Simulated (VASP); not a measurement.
## NiS: what each functional gives, and what it costs

Aim: the band gap of NiS at many levels of theory on one cell, with the cost of each. The levels: LDA, PBEsol, r2SCAN, TB-mBJ, AM05, SCAN, HSE06, HSEsol and HSE03. The start is a cell from a database of measured crystal structures.

Main program and level: VASP 6.6.1; PBEsol, DFT+U (Ni d 4 eV), spin-polarised from a ferromagnetic start; plane waves and PAW (Ni, S), in the first sound run; inputs show where later runs differ.

**1. The starting structure**

The structure is hexagonal, space group P6_3/mmc (No. 194). Conventional cell: a = 3.430 Å, b = 3.430 Å, c = 5.340 Å, α = 90.00°, β = 90.00°, γ = 120.00°. Nearest to Ni lie 6 S at 2.39 Å and 2 Ni at 2.67 Å. Nearest to S lie 6 Ni at 2.39 Å. Farther neighbours and most contacts between anions are not listed.

Coordinates:

```
Ni S
1.0
     3.43000    0.00000    0.00000
    -1.71500    2.97047    0.00000
     0.00000    0.00000    5.34000
Ni S
2 2
Cartesian
  0.0000 0.0000 0.0000
  0.0000 0.0000 2.6700
  0.0000 1.9803 1.3350
  1.7150 0.9902 4.0050
```

**2. Magnetic order: ferromagnetic**

The properties of a magnet depend on its order, so a few collinear patterns are compared first on the cell as listed, beginning with all moments parallel. PBEsol restores the gradient expansion of exchange and is tuned for the cells of solids. A Hubbard U penalises fractional filling of the localised shell, which semilocal functionals favour.

INCAR

```
SYSTEM = NiS
PREC = Accurate
ENCUT = 400
EDIFF = 1E-06
NELM = 100
ISMEAR = -1
SIGMA = 0.05
LREAL = .FALSE.
ALGO = Normal
GGA = PS
NBANDS = 26
ISPIN = 2
MAGMOM = 1 1 0 0
LDAU = .TRUE.
LDAUTYPE = 2
LDAUL = 2 -1
LDAUU = 4 0
LDAUJ = 0 0
LDAUPRINT = 1
LASPH = .TRUE.
LMAXMIX = 4
LORBIT = 11
LWAVE = .FALSE.
LCHARG = .FALSE.
KPAR = 8
ISIF = 2
```

POSCAR

```
NiS
1.0
    3.4300000000      0.0000000000      0.0000000000
   -1.7150000000      2.9704671350      0.0000000000
    0.0000000000      0.0000000000      5.3400000000
Ni S
2 2
Direct
    0.0000000000      0.0000000000      0.0000000000
    0.0000000000      0.0000000000      0.5000000000
    0.3333333333      0.6666666667      0.2500000000
    0.6666666667      0.3333333333      0.7500000000
```

KPOINTS

```
Automatic mesh
0
Gamma
8 8 4
0 0 0
```

The projector-augmented-wave data sets are Ni and S (PBE family, release 64).

Command:

```console
$ mpirun -np 8 vasp_std
```

What it wrote:

```text
[banner, memory and clock lines left out]
running    8 mpi-ranks, on    1 nodes
 distrk:  each k-point on    1 cores,    8 groups
 distr:  one band on    1 cores,    1 groups

 POSCAR found type information on POSCAR NiS
 POSCAR found :  2 types and       4 ions
|                                                                             |
|           W    W    AA    RRRRR   N    N  II  N    N   GGGG   !!!           |
|           W    W   A  A   R    R  NN   N  II  NN   N  G    G  !!!           |
|           W    W  A    A  R    R  N N  N  II  N N  N  G       !!!           |
|           W WW W  AAAAAA  RRRRR   N  N N  II  N  N N  G  GGG   !            |
|           WW  WW  A    A  R   R   N   NN  II  N   NN  G    G                |
|           W    W  A    A  R    R  N    N  II  N    N   GGGG   !!!           |
|                                                                             |
|     For optimal performance we recommend to set                             |
|       NCORE = 2 up to number-of-cores-per-socket                            |
|     NCORE specifies how many cores store one orbital (NPAR=cpu/NCORE).      |
|     This setting can greatly improve the performance of VASP for DFT.       |
|     The default, NCORE=1 might be grossly inefficient on modern             |
|     multi-core architectures or massively parallel machines. Do your        |
|     Unfortunately you need to use the default for GW and RPA                |
|     calculations (for HF NCORE is supported but not extensively tested      |
|     yet).                                                                   |
|                                                                             |

|                                                                             |
|               ----> ADVICE to this user running VASP <----                  |
|                                                                             |
|     You enforced a specific xc type in the INCAR file but a different       |
|     [... a line on the potential file left out ...]
|     I HOPE YOU KNOW WHAT YOU ARE DOING!                                     |
|                                                                             |

 LDA part: xc-table for (Slater+PW92), standard interpolation
 POSCAR, INCAR and KPOINTS ok, starting setup
 FFT: planning ... GRIDC
 FFT: planning ... GRID_SOFT
 FFT: planning ... GRID
 WAVECAR not read
 entering main loop
       N       E                     dE             d eps       ncg     rms          rms(c)
DAV:   1     0.196151597916E+03    0.19615E+03   -0.11923E+04  3144   0.116E+03
DAV:   2    -0.825899432716E+00   -0.19698E+03   -0.18299E+03  3216   0.271E+02
DAV:   3    -0.179980316974E+02   -0.17172E+02   -0.16461E+02  3728   0.912E+01
DAV:   4    -0.184470235488E+02   -0.44899E+00   -0.44736E+00  3674   0.147E+01
DAV:   5    -0.184586449572E+02   -0.11621E-01   -0.11617E-01  3968   0.243E+00    0.185E+01
DAV:   6    -0.196093285526E+02   -0.11507E+01   -0.14470E+01  3484   0.735E+01    0.182E+01
DAV:   7    -0.176202901301E+02    0.19890E+01   -0.59384E+00  3714   0.554E+01    0.672E+00
DAV:   8    -0.177540449843E+02   -0.13375E+00   -0.38752E-01  4050   0.512E+00    0.355E+00
DAV:   9    -0.177710478874E+02   -0.17003E-01   -0.33513E-02  4206   0.332E+00    0.184E+00
DAV:  10    -0.177866806558E+02   -0.15633E-01   -0.35192E-02  4890   0.343E+00    0.135E+00
DAV:  11    -0.178238629338E+02   -0.37182E-01   -0.65197E-02  4984   0.509E+00    0.159E+00
DAV:  12    -0.178247943724E+02   -0.93144E-03   -0.23717E-02  3286   0.119E+00    0.161E+00
DAV:  13    -0.178304159198E+02   -0.56215E-02   -0.18104E-03  4526   0.975E-01    0.160E+00
DAV:  14    -0.178313985409E+02   -0.98262E-03   -0.47631E-03  4716   0.114E+00    0.144E+00
DAV:  15    -0.178407041698E+02   -0.93056E-02   -0.21131E-02  4638   0.283E+00    0.177E+00
DAV:  16    -0.178510420083E+02   -0.10338E-01   -0.29783E-02  4790   0.316E+00    0.217E+00
DAV:  17    -0.178523380193E+02   -0.12960E-02   -0.89435E-03  3268   0.618E-01    0.228E+00
DAV:  18    -0.178511382005E+02    0.11998E-02   -0.36388E-04  4518   0.429E-01    0.218E+00
DAV:  19    -0.178509824225E+02    0.15578E-03   -0.15800E-04  3318   0.759E-02    0.215E+00
DAV:  20    -0.178510520824E+02   -0.69660E-04   -0.92483E-04  4220   0.687E-01    0.191E+00
DAV:  21    -0.178521005290E+02   -0.10484E-02   -0.88504E-04  4078   0.533E-01    0.230E+00
DAV:  22    -0.178534047493E+02   -0.13042E-02   -0.14555E-03  4232   0.567E-01    0.277E+00
DAV:  23    -0.178521658200E+02    0.12389E-02   -0.57220E-04  4276   0.345E-01    0.245E+00
DAV:  24    -0.178484753227E+02    0.36905E-02   -0.79547E-03  4172   0.106E+00    0.121E+00
DAV:  25    -0.178478667510E+02    0.60857E-03   -0.70425E-03  4306   0.866E-01    0.380E-01
DAV:  26    -0.178481362405E+02   -0.26949E-03   -0.96600E-04  4204   0.273E-01    0.203E-01
DAV:  27    -0.178482848178E+02   -0.14858E-03   -0.29960E-04  4150   0.283E-01    0.160E-01
DAV:  28    -0.178483377445E+02   -0.52927E-04   -0.22390E-04  4648   0.293E-01    0.165E-01
DAV:  29    -0.178483378011E+02   -0.56616E-07   -0.22683E-04  4828   0.262E-01    0.199E-01
DAV:  30    -0.178483082593E+02    0.29542E-04   -0.19776E-04  3574   0.886E-02    0.729E-02
DAV:  31    -0.178483139484E+02   -0.56891E-05   -0.22910E-05  4014   0.875E-02    0.349E-02
DAV:  32    -0.178483155330E+02   -0.15846E-05   -0.13883E-05  4224   0.669E-02    0.121E-02
DAV:  33    -0.178483160857E+02   -0.55275E-06   -0.64416E-06  3094   0.269E-02
   1 F= -.17848316E+02 E0= -.17836160E+02  d E =-.243119E-01  mag=     2.8450
```

Elapsed: 43 s, on 8 MPI ranks of AMD EPYC 7R43, shared host; peak memory 1.4 GiB.

Lines that name or quote the potential files are left out of all logs, and their timing lines are given in words.

From OUTCAR (step 2):

```text
ion  position               nearest neighbor table
   1  0.000  0.000  0.000-   3 2.39   4 2.39   4 2.39   3 2.39   4 2.39   3 2.39   2 2.67   2 2.67

  LATTYP: Found a hexagonal cell.
 ALAT       =     3.4300000000
 C/A-ratio  =     1.5568513120

 Subroutine GETGRP returns: Found 24 space group operations
 (whereof 12 operations were pure point group operations)

The static configuration has the point symmetry D_3d.
 The point group associated with its full space group is D_6h.

 Found     30 irreducible k-points:

   k-points           NKPTS =     30   k-points in BZ     NKDIM =     30   number of bands    NBANDS=     26

   dimension x,y,z NGX =    24 NGY =   24 NGZ =   36
   dimension x,y,z NGXF=    48 NGYF=   48 NGZF=   72

   ENCUT  =  400.0 eV  29.40 Ry    5.42 a.u.   5.59  5.59  8.71*2*pi/ulx,y,z

   NELECT =      32.0000    total number of electrons

 k-points in reciprocal lattice and weights: Automatic mesh
   0.00000000  0.00000000  0.00000000       0.004
   0.12500000  0.00000000  0.00000000       0.023
   0.25000000  0.00000000  0.00000000       0.023
   0.37500000  0.00000000  0.00000000       0.023
   0.50000000  0.00000000  0.00000000       0.012
   0.12500000  0.12500000  0.00000000       0.023
   0.25000000  0.12500000  0.00000000       0.047
   0.37500000  0.12500000  0.00000000       0.047
   0.25000000  0.25000000  0.00000000       0.023
[...]
0.25000000  0.25000000  0.50000000       0.023
   0.37500000  0.25000000  0.50000000       0.023

atom =   1  type =  1  l = 2

 onsite density matrix

spin component  1

  0.9582 -0.0000 -0.0000 -0.0042  0.0000
 -0.0000  0.9587 -0.0000  0.0000 -0.0042
 -0.0000 -0.0000  0.9563 -0.0000  0.0000
 -0.0042  0.0000 -0.0000  0.9587 -0.0000
  0.0000 -0.0042  0.0000 -0.0000  0.9582

spin component  2

  0.7598  0.0000 -0.0000  0.2459 -0.0000
  0.0000  0.5990  0.0000  0.0000  0.2459
 -0.0000  0.0000  0.9445  0.0000  0.0000
  0.2459  0.0000  0.0000  0.5990  0.0000
 -0.0000  0.2459  0.0000  0.0000  0.7598

 occupancies and eigenvectors

  o =  0.4207  v =  0.0000  0.0000  0.0000  0.0000  0.0000 -0.5870  0.0000  0.0000  0.8096 -0.0000      0.0000  0.0000  0.0000  0.0000  0.0000  0.0000  0.0000  0.0000  0.0000  0.0000
  o =  0.4207  v =  0.0000  0.0000  0.0000  0.0000  0.0000 -0.0000 -0.8096 -0.0000  0.0000  0.5870      0.0000  0.0000  0.0000  0.0000  0.0000  0.0000  0.0000  0.0000  0.0000  0.0000
  o =  0.9380  v =  0.0000  0.0000  0.0000  0.0000  0.0000  0.8096  0.0000 -0.0000  0.5870  0.0000      0.0000  0.0000  0.0000  0.0000  0.0000  0.0000  0.0000  0.0000  0.0000  0.0000
  o =  0.9380  v =  0.0000  0.0000  0.0000  0.0000  0.0000 -0.0000  0.5870 -0.0000 -0.0000  0.8096      0.0000  0.0000  0.0000  0.0000  0.0000  0.0000  0.0000  0.0000  0.0000  0.0000
  o =  0.9445  v =  0.0000  0.0000  0.0000  0.0000  0.0000 -0.0000  0.0000  1.0000 -0.0000  0.0000      0.0000  0.0000  0.0000  0.0000  0.0000  0.0000  0.0000  0.0000  0.0000  0.0000
  o =  0.9543  v = -0.7286 -0.0000 -0.0000 -0.6850  0.0000  0.0000  0.0000  0.0000  0.0000  0.0000      0.0000  0.0000  0.0000  0.0000  0.0000  0.0000  0.0000  0.0000  0.0000  0.0000
  o =  0.9543  v =  0.0000  0.6850 -0.0000  0.0000  0.7286  0.0000  0.0000  0.0000  0.0000  0.0000      0.0000  0.0000  0.0000  0.0000  0.0000  0.0000  0.0000  0.0000  0.0000  0.0000
  o =  0.9563  v =  0.0000 -0.0000 -1.0000  0.0000 -0.0000  0.0000  0.0000  0.0000  0.0000  0.0000      0.0000  0.0000  0.0000  0.0000  0.0000  0.0000  0.0000  0.0000  0.0000  0.0000
  o =  0.9627  v =  0.6850 -0.0000 -0.0000 -0.7286  0.0000  0.0000  0.0000  0.0000  0.0000  0.0000      0.0000  0.0000  0.0000  0.0000  0.0000  0.0000  0.0000  0.0000  0.0000  0.0000
  o =  0.9627  v =  0.0000 -0.7286  0.0000  0.0000  0.6850  0.0000  0.0000  0.0000  0.0000  0.0000      0.0000  0.0000  0.0000  0.0000  0.0000  0.0000  0.0000  0.0000  0.0000  0.0000

atom =   2  type =  1  l = 2

 onsite density matrix

spin component  1

  0.9582  0.0000 -0.0000  0.0042  0.0000
  0.0000  0.9587  0.0000  0.0000  0.0042
 -0.0000  0.0000  0.9563  0.0000  0.0000
  0.0042  0.0000  0.0000  0.9587  0.0000
  0.0000  0.0042  0.0000  0.0000  0.9582

spin component  2

  0.7598  0.0000 -0.0000 -0.2459  0.0000
  0.0000  0.5990 -0.0000  0.0000 -0.2459
 -0.0000 -0.0000  0.9445  0.0000  0.0000
 -0.2459  0.0000  0.0000  0.5990 -0.0000
  0.0000 -0.2459  0.0000 -0.0000  0.7598

 occupancies and eigenvectors

  o =  0.4207  v =  0.0000  0.0000  0.0000  0.0000  0.0000  0.5870 -0.0000  0.0000  0.8096 -0.0000      0.0000  0.0000  0.0000  0.0000  0.0000  0.0000  0.0000  0.0000  0.0000  0.0000
  o =  0.4207  v =  0.0000  0.0000  0.0000  0.0000  0.0000 -0.0000 -0.8096  0.0000 -0.0000 -0.5870      0.0000  0.0000  0.0000  0.0000  0.0000  0.0000  0.0000  0.0000  0.0000  0.0000
  o =  0.9380  v =  0.0000  0.0000  0.0000  0.0000  0.0000  0.8096  0.0000  0.0000 -0.5870 -0.0000      0.0000  0.0000  0.0000  0.0000  0.0000  0.0000  0.0000  0.0000  0.0000  0.0000
  o =  0.9380  v =  0.0000  0.0000  0.0000  0.0000  0.0000  0.0000 -0.5870 -0.0000 -0.0000  0.8096      0.0000  0.0000  0.0000  0.0000  0.0000  0.0000  0.0000  0.0000  0.0000  0.0000
  o =  0.9445  v =  0.0000  0.0000  0.0000  0.0000  0.0000 -0.0000 -0.0000  1.0000  0.0000  0.0000      0.0000  0.0000  0.0000  0.0000  0.0000  0.0000  0.0000  0.0000  0.0000  0.0000
  o =  0.9543  v = -0.7286 -0.0000 -0.0000  0.6850  0.0000  0.0000  0.0000  0.0000  0.0000  0.0000      0.0000  0.0000  0.0000  0.0000  0.0000  0.0000  0.0000  0.0000  0.0000  0.0000
  o =  0.9543  v =  0.0000 -0.6850 -0.0000 -0.0000  0.7286  0.0000  0.0000  0.0000  0.0000  0.0000      0.0000  0.0000  0.0000  0.0000  0.0000  0.0000  0.0000  0.0000  0.0000  0.0000
  o =  0.9563  v =  0.0000  0.0000 -1.0000 -0.0000 -0.0000  0.0000  0.0000  0.0000  0.0000  0.0000      0.0000  0.0000  0.0000  0.0000  0.0000  0.0000  0.0000  0.0000  0.0000  0.0000
  o =  0.9627  v = -0.6850  0.0000  0.0000 -0.7286  0.0000  0.0000  0.0000  0.0000  0.0000  0.0000      0.0000  0.0000  0.0000  0.0000  0.0000  0.0000  0.0000  0.0000  0.0000  0.0000
  o =  0.9627  v =  0.0000  0.7286  0.0000  0.0000  0.6850  0.0000  0.0000  0.0000  0.0000  0.0000      0.0000  0.0000  0.0000  0.0000  0.0000  0.0000  0.0000  0.0000  0.0000  0.0000

 average (electrostatic) potential at core
       1 -82.9817       2 -82.9817       3 -83.8271       4 -83.8271

 E-fermi :   8.1135

 spin component 1
 k-point     1 :       0.0000    0.0000    0.0000
  band No.  band energies     occupation
    ...
     12       4.5916      1.00000
     13       5.8775      1.00000
     14       6.9023      1.00000
     15       6.9023      1.00000
     16       7.5298      0.99999
     17       8.6605      0.00002
     18       8.6605      0.00002
     19      11.9972      0.00000
     20      12.5513      0.00000
     21      15.1179      0.00000
    ...

 k-point     2 :       0.1250    0.0000    0.0000
  band No.  band energies     occupation
    ...
     13       5.8454      1.00000
     14       6.0762      1.00000
     15       6.6819      1.00000
     16       7.7282      0.99955
     17       7.8935      0.98787
     18       8.6197      0.00004
     19      12.9221      0.00000
     20      13.4509      0.00000
     21      14.8323      0.00000
     22      15.8246      0.00000
    ...

 k-point     3 :       0.2500    0.0000    0.0000
  band No.  band energies     occupation
    ...
     13       5.2023      1.00000
     14       5.7214      1.00000
     15       6.0535      1.00000
     16       6.5928      1.00000
     17       7.9710      0.94539
     18       8.6598      0.00002
     19      13.0304      0.00000
     20      14.1434      0.00000
     21      14.1648      0.00000
     22      15.7802      0.00000
    ...

 k-point     4 :       0.3750    0.0000    0.0000
  band No.  band energies     occupation
    ...
     13       4.8305      1.00000
     14       5.2751      1.00000
     15       5.3835      1.00000
     16       5.5934      1.00000
     17       7.7507      0.99930
     18       8.7618      0.00000
     19      12.6375      0.00000
     20      13.1086      0.00000
     21      13.3395      0.00000
     22      14.8026      0.00000
    ...

 k-point     5 :       0.5000    0.0000    0.0000
  band No.  band energies     occupation
    ...
     13       4.6781      1.00000
     14       4.7532      1.00000
     15       4.9940      1.00000
     16       5.3616      1.00000
     17       7.5068      0.99999
     18       8.8076      0.00000
     19      12.5779      0.00000
     20      12.8771      0.00000
     21      12.9296      0.00000
     22      14.4569      0.00000
    ...

 k-point     6 :       0.1250    0.1250    0.0000
  band No.  band energies     occupation
    ...
     14       5.7772      1.00000
     15       6.0300      1.00000
     16       7.6926      0.99978
     17       7.9371      0.97148
     18       7.9962      0.91263
     19      14.0729      0.00000
     20      14.1930      0.00000
     21      14.6201      0.00000
     22      14.8718      0.00000
     23      15.9462      0.00000
    ...

  Total       -1.0686593     -1.0686593     -0.9213384      0.0000000      0.0000000      0.0000000
  in kB      -31.4694899    -31.4694899    -27.1312397      0.0000000      0.0000000      0.0000000
  external PRESSURE =     -30.0234065 kB  Pullay stress =       0.0000000 kB

  energy-cutoff  :      400.00
  volume of cell :       54.41
      direct lattice vectors                 reciprocal lattice vectors
     3.430000000  0.000000000  0.000000000     0.291545190  0.168323694  0.000000000
    -1.715000000  2.970467135  0.000000000     0.000000000  0.336647387  0.000000000
     0.000000000  0.000000000  5.340000000     0.000000000  0.000000000  0.187265918

 POSITION                                       TOTAL-FORCE (eV/Angst)
 -----------------------------------------------------------------------------------
      0.00000      0.00000      0.00000        -0.000000      0.000000     -0.000000
      0.00000      0.00000      2.67000        -0.000000      0.000000     -0.000000
     -0.00000      1.98031      1.33500        -0.000000     -0.000000     -0.000000
      1.71500      0.99016      4.00500         0.000000      0.000000      0.000000
 -----------------------------------------------------------------------------------
    total drift:                               -0.000000      0.000000      0.000000

  FREE ENERGIE OF THE ION-ELECTRON SYSTEM (eV)
  ---------------------------------------------------
  free  energy   TOTEN  =       -17.8483160857 eV

  energy  without entropy=      -17.8240041974  energy(sigma->0) =      -17.83616014

 total charge
# of ion       s       p       d       tot
------------------------------------------
    1        0.380   0.456   8.423   9.259
    2        0.380   0.456   8.423   9.259
    3        1.327   2.343   0.000   3.670
    4        1.327   2.343   0.000   3.670
--------------------------------------------------
tot          3.415   5.598  16.846  25.859

 magnetization (x)
# of ion       s       p       d       tot
------------------------------------------
    1        0.014   0.023   1.129   1.166
    2        0.014   0.023   1.129   1.166
    3        0.036   0.142   0.000   0.178
    4        0.036   0.142   0.000   0.178
--------------------------------------------------
tot          0.100   0.330   2.257   2.687

[... 6 further parts left out ...]
```

The k-mesh is coarse for a metal. The PAW data sets were made with PBE, which is usual practice but a small mismatch for other functionals. At this level the cell is under a tension of 3.0 GPa, so at these settings it is away from equilibrium.

Numbers from this step:

```yaml
scf_cycles: 33
electrons: 32
bands: 26
irreducible_k_points: 30
symmetry_operations: 24
free_energy_toten: -17.85 eV
energy_at_zero_smearing: -17.84 eV
fermi_energy: 8.114 eV
pressure: -3.002 GPa
moment_of_the_cell_from_the_last_line_of_the_log: 2.845 μB
metallic: yes
```

Spin moment in the PAW sphere by atom:

| atom | spin moment in the PAW sphere (μB) |
| --- | --- |
| Ni1 | 1.17 |
| Ni2 | 1.17 |
| S3 | 0.18 |
| S4 | 0.18 |

The run ends ferromagnetic with a largest moment of 1.17 μB, and the mesh shows no gap.

(Continued in part 2 of 10.)

[Lines on the potential files, build, host, timing and source positions are cut from VASP's logs without a mark.]

[Logs are printed without paths, hosts, clocks, repeated set-up lines and the standing remarks that a program may print on its own settings, such as how far it seeks lower states.]

[Hosts, paths, dates, database ids (printed as entryN), source tags and the programs' standing remarks are cut or masked in the printed files.]

[A measured line is paired with the nearest computed mode of its activity, which favours agreement.]

[In band tables of VASP the shares of atoms and orbitals are scaled to a sum of 1 inside the atoms' spheres.]
